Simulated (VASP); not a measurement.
# Y (P6_3/mmc) in VASP: single point with PBE

Aim: the single point of Y with PBE.

Program: VASP 6.6.1. These are calculated values, not measurements. Logs are shortened: lines on timing, memory, paths and dates and some standing lists are left out, and cuts for length are marked.

## (1) The cell of the first run

Symmetry: P6_3/mmc, No. 194, hexagonal system. The conventional cell has a = 3.651 Å, b = 3.651 Å, c = 5.747 Å, α = 90.00°, β = 90.00°, γ = 120.00°. Within 4.7 Å of Y (site symmetry -6m2) lie 12 Y at 3.56 to 3.65 Å.

## (2) Single point, PBE

File INCAR:

```
ALGO     = Normal         # electronic algorithm
EDIFF    = 1E-6           # SCF threshold, eV
ENCUT    = 520            # plane-wave cutoff, eV
GGA      = PE             # functional
ISIF     = 2              # what is computed and relaxed
ISMEAR   = -1             # smearing method
LASPH    = True           # aspherical terms in the spheres
LCHARG   = False          # write CHGCAR
LREAL    = False          # projectors in reciprocal space
LWAVE    = False          # write WAVECAR
NBANDS   = 18             # bands
NELM     = 60             # most SCF steps
PREC     = Accurate       # precision mode
SIGMA    = 0.1            # smearing width, eV
```

File KPOINTS:

```
k-points
0
Gamma
  13 13 7
```

File POSCAR:

```
Y
1.0
    3.6515000000      0.0000000000      0.0000000000
   -1.8257500000      3.1622917619      0.0000000000
    0.0000000000      0.0000000000      5.7474000000
Y
2
Direct
    0.3333333333      0.6666666667      0.2500000000
    0.6666666667      0.3333333333      0.7500000000
```

Potentials or basis: VASP PAW PBE potentials, release 64 (Y_sv).

Started as:

```
$ cat potpaw_PBE.64/Y_sv/POTCAR > POTCAR
$ mpirun -np 1 vasp_std > vasp.out
```

OUTCAR:

```text
EDIFF = 1E-6
   ENCUT = 520
   GGA = PE
   ISIF = 2
   ISMEAR = -1
   LASPH = True
   LREAL = False
   NELM = 60
   PREC = Accurate

 ion  position               nearest neighbor table
   1  0.333  0.667  0.250-   2 3.56   2 3.56   2 3.56   2 3.56   2 3.56   2 3.56
   2  0.667  0.333  0.750-   1 3.56   1 3.56   1 3.56   1 3.56   1 3.56   1 3.56

  LATTYP: Found a hexagonal cell.
 ALAT       =     3.6515000000
 C/A-ratio  =     1.5739832945

  Lattice vectors:

 A1 = (   3.6515000000,   0.0000000000,   0.0000000000)
 A2 = (  -1.8257500000,   3.1622917619,   0.0000000000)
 A3 = (   0.0000000000,   0.0000000000,   5.7474000000)

Analysis of symmetry for initial positions (statically):
=====================================================================
 Subroutine PRICEL returns:
 Original cell was already a primitive cell.

 Routine SETGRP: Setting up the symmetry group for a
 hexagonal supercell.

 Subroutine GETGRP returns: Found 24 space group operations
 (whereof 12 operations were pure point group operations)
 out of a pool of 24 trial point group operations.

The static configuration has the point symmetry D_3d.
 The point group associated with its full space group is D_6h.

Analysis of symmetry for dynamics (positions and initial velocities):
=====================================================================
 Subroutine PRICEL returns:
 Original cell was already a primitive cell.

 Routine SETGRP: Setting up the symmetry group for a
 hexagonal supercell.

 Subroutine GETGRP returns: Found 24 space group operations
 (whereof 12 operations were pure point group operations)
 out of a pool of 24 trial point group operations.

The dynamic configuration has the point symmetry D_3d.
 The point group associated with its full space group is D_6h.

 Subroutine INISYM returns: Found 24 space group operations
 (whereof 12 operations are pure point group operations),
 and found     1 'primitive' translations

----------------------------------------------------------------------------------------

                                     Primitive cell

  volume of cell :      66.3659

[... 74 lines left out ...]
   dimension x,y,z NGXF=    56 NGYF=   56 NGZF=   96
   ions per type =               2
   NGX,Y,Z   is equivalent  to a cutoff of  12.75, 12.75, 13.88 a.u.
   NGXF,Y,Z  is equivalent  to a cutoff of  25.50, 25.50, 27.77 a.u.
 SYSTEM =  unknown system
   PREC   = accura    normal or accurate (medium, high low for compatibility)
   ISTART =      0    job   : 0-new  1-cont  2-samecut
   ICHARG =      2    charge: 1-file 2-atom 10-const
   ISPIN  =      1    spin polarized calculation?
   LNONCOLLINEAR =      F non collinear calculations
   LSORBIT =      F    spin-orbit coupling
   LASPH  =      T    aspherical Exc in radial PAW
   ENCUT  =  520.0 eV  38.22 Ry    6.18 a.u.   6.79  6.79 10.69*2*pi/ulx,y,z
   NELM   =     60;   NELMIN=  2; NELMDL= -5     # of ELM steps
   EDIFF  = 0.1E-05   stopping-criterion for ELM
   LREAL  =      F    real-space projection
   EDIFFG = 0.1E-04   stopping-criterion for IOM
   NSW    =      0    number of steps for IOM
   IBRION =     -1    ionic relax: 0-MD 1-quasi-New 2-CG
   NFREE  =      0    steps in history (QN), initial steepest desc. (CG)
   ISIF   =      2    stress and relaxation
   ISYM   =      2    0-nonsym 1-usesym 2-fastsym
   POTIM  = 0.5000    time-step for ionic-motion
   TEBEG  =    0.0;   TEEND  =   0.0 temperature during run
   PSTRESS=    0.0 pullay stress
   NELECT =      22.0000    total number of electrons
   NUPDOWN=      -1.0000    fix difference up-down
   EMIN   =  10.00;   EMAX   =-10.00  energy-range for DOS
   EFERMI =   0.00;   METHOD = LEGACY
   ISMEAR =    -1;   SIGMA  =   0.10  broadening in eV -4-tet -1-fermi 0-gaus
   EFERMI_NEDOS =   21; number of points for ismear=-14 and -15
   IALGO  =     38    algorithm
   IMIX   =      4    mixing-type and parameters
     AMIX     =   0.40;   BMIX     =  1.00
     AMIX_MAG =   1.60;   BMIX_MAG =  1.00
  volume/ion in A,a.u.               =      33.18       223.93
  Fermi-wavevector in a.u.,A,eV,Ry     =   1.133011  2.141081 17.465992  1.283714
  Thomas-Fermi vector in A             =   2.269713
   LORBIT       =      0    0 simple, 1 ext, 2 COOP (PROOUT), +10 PAW based schemes
   GGA     = PE    functional components
   LHFCALC =     F    Hartree Fock is set to
   AEXX    =    0.0000 exact exchange contribution
   IVDW    =     0    specifies the selected vdW correction
   LEPSILON=     F    determine dielectric tensor
   LRPA    =     F    only Hartree local field effects (RPA)
 non-spin polarized calculation
  energy-cutoff  :      520.00
  volume of cell :       66.37
 maximum number of plane-waves:      1804
 NGX is ok and might be reduce to    28
   NGX = 13   NGY = 13   NGZ = 21

 number of electron      22.0000001 magnetization

 Free energy of the ion-electron system (eV)
  ---------------------------------------------------
  ext. energy  EPLUGINS =         0.00000000
  ---------------------------------------------------
  free energy    TOTEN  =       -12.92778705 eV

  energy without entropy =      -12.80347858  energy(sigma->0) =      -12.86563282

 E-fermi :   2.9507     XC(G=0):  -9.3875

 val. band max:        2.9360410899   @ k =   0.2308   0.1538   0.1429
 cond. band min:       2.9519899863   @ k =   0.2308   0.0000   0.0000
 fundamental gap:      0.0159488965
 Fermi energy:         2.9507174883

 k-point     1 :       0.0000    0.0000    0.0000
  band No.  band energies     occupation
      1     -39.7608      2.00000
      2     -39.6917      2.00000
      3     -20.0230      2.00000
      4     -19.5619      2.00000
      5     -19.5619      2.00000
      6     -19.4770      2.00000
[... 481 lines left out ...]
      5     -19.5830      2.00000
      6     -19.5770      2.00000
[... 10 lines left out ...]
     17       5.8122      0.00000
     18       5.8711      0.00000

 [... further k-points ...]
[... 5 lines left out ...]
  --------------------------------------------------------------------------------------
  -------------------------------------------------------------------------------------
  Total       -0.0990146     -0.0990146     -0.2804820      0.0000000     -0.0000000      0.0000000
  in kB       -2.3903692     -2.3903692     -6.7712810      0.0000000     -0.0000000      0.0000000
  external PRESSURE =      -3.8506731 kB  Pullay stress =       0.0000000 kB

 VOLUME and BASIS-vectors are now :
 -----------------------------------------------------------------------------
  energy-cutoff  :      520.00
  volume of cell :       66.37
      direct lattice vectors                 reciprocal lattice vectors
     3.651500000  0.000000000  0.000000000     0.273860058  0.158113178  0.000000000
    -1.825750000  3.162291762  0.000000000     0.000000000  0.316226356  0.000000000
     0.000000000  0.000000000  5.747400000     0.000000000  0.000000000  0.173991718

 POSITION                                       TOTAL-FORCE (eV/Angst)
 -----------------------------------------------------------------------------------
     -0.00000      2.10819      1.43685         0.000000      0.000000      0.000000
      1.82575      1.05410      4.31055        -0.000000      0.000000      0.000000
 -----------------------------------------------------------------------------------
    total drift:                               -0.000000      0.000000     -0.000000

  FREE ENERGIE OF THE ION-ELECTRON SYSTEM (eV)
  ---------------------------------------------------
  free  energy   TOTEN  =       -12.9277870549 eV

  energy  without entropy=      -12.8034785813  energy(sigma->0) =      -12.86563282
```

OSZICAR:

```text
N       E                     dE             d eps       ncg     rms          rms(c)
DAV:   1     0.896612717369E+02    0.89661E+02   -0.11266E+04  3024   0.116E+03
DAV:   2    -0.560395473543E+01   -0.95265E+02   -0.93576E+02  3714   0.262E+02
DAV:   3    -0.131090704882E+02   -0.75051E+01   -0.74313E+01  5298   0.433E+01
DAV:   4    -0.133257312713E+02   -0.21666E+00   -0.21645E+00  3792   0.769E+00
DAV:   5    -0.133316071859E+02   -0.58759E-02   -0.58742E-02  4508   0.937E-01    0.328E+01
DAV:   6    -0.129963995962E+02    0.33521E+00   -0.43299E-01  3390   0.398E+00    0.203E+01
DAV:   7    -0.129393683246E+02    0.57031E-01   -0.84926E-01  3920   0.514E+00    0.180E+00
DAV:   8    -0.129287316437E+02    0.10637E-01   -0.16529E-01  3728   0.227E+00    0.130E+00
DAV:   9    -0.129276919450E+02    0.10397E-02   -0.40925E-03  4216   0.391E-01    0.422E-01
DAV:  10    -0.129278684608E+02   -0.17652E-03   -0.19451E-03  3316   0.389E-01    0.371E-01
DAV:  11    -0.129277924301E+02    0.76031E-04   -0.14174E-04  3822   0.102E-01    0.692E-02
DAV:  12    -0.129277853371E+02    0.70930E-05   -0.30519E-05  3420   0.463E-02    0.126E-02
DAV:  13    -0.129277869372E+02   -0.16001E-05   -0.36252E-06  3440   0.152E-02    0.199E-03
DAV:  14    -0.129277870549E+02   -0.11762E-06   -0.10766E-07  1836   0.264E-03
   1 F= -.12927787E+02 E0= -.12865633E+02  d E =-.124308E+00
```

It took 69 s on 1 thread of AMD EPYC 9R45 (Zen 5), shared host; peak memory 0.22 GiB.

What came out:

| Quantity | Value |
| --- | --- |
| Free energy | -12.9278 eV |
| Pressure | -0.4 GPa |
| Band gap on the k mesh | zero (band 11 reaches 3.78 eV, above the bottom of band 12 at 2.50 eV) |

Stress tensor (GPa, compression positive):
```
-0.24  0.00  0.00
 0.00 -0.24  0.00
 0.00  0.00 -0.68
```
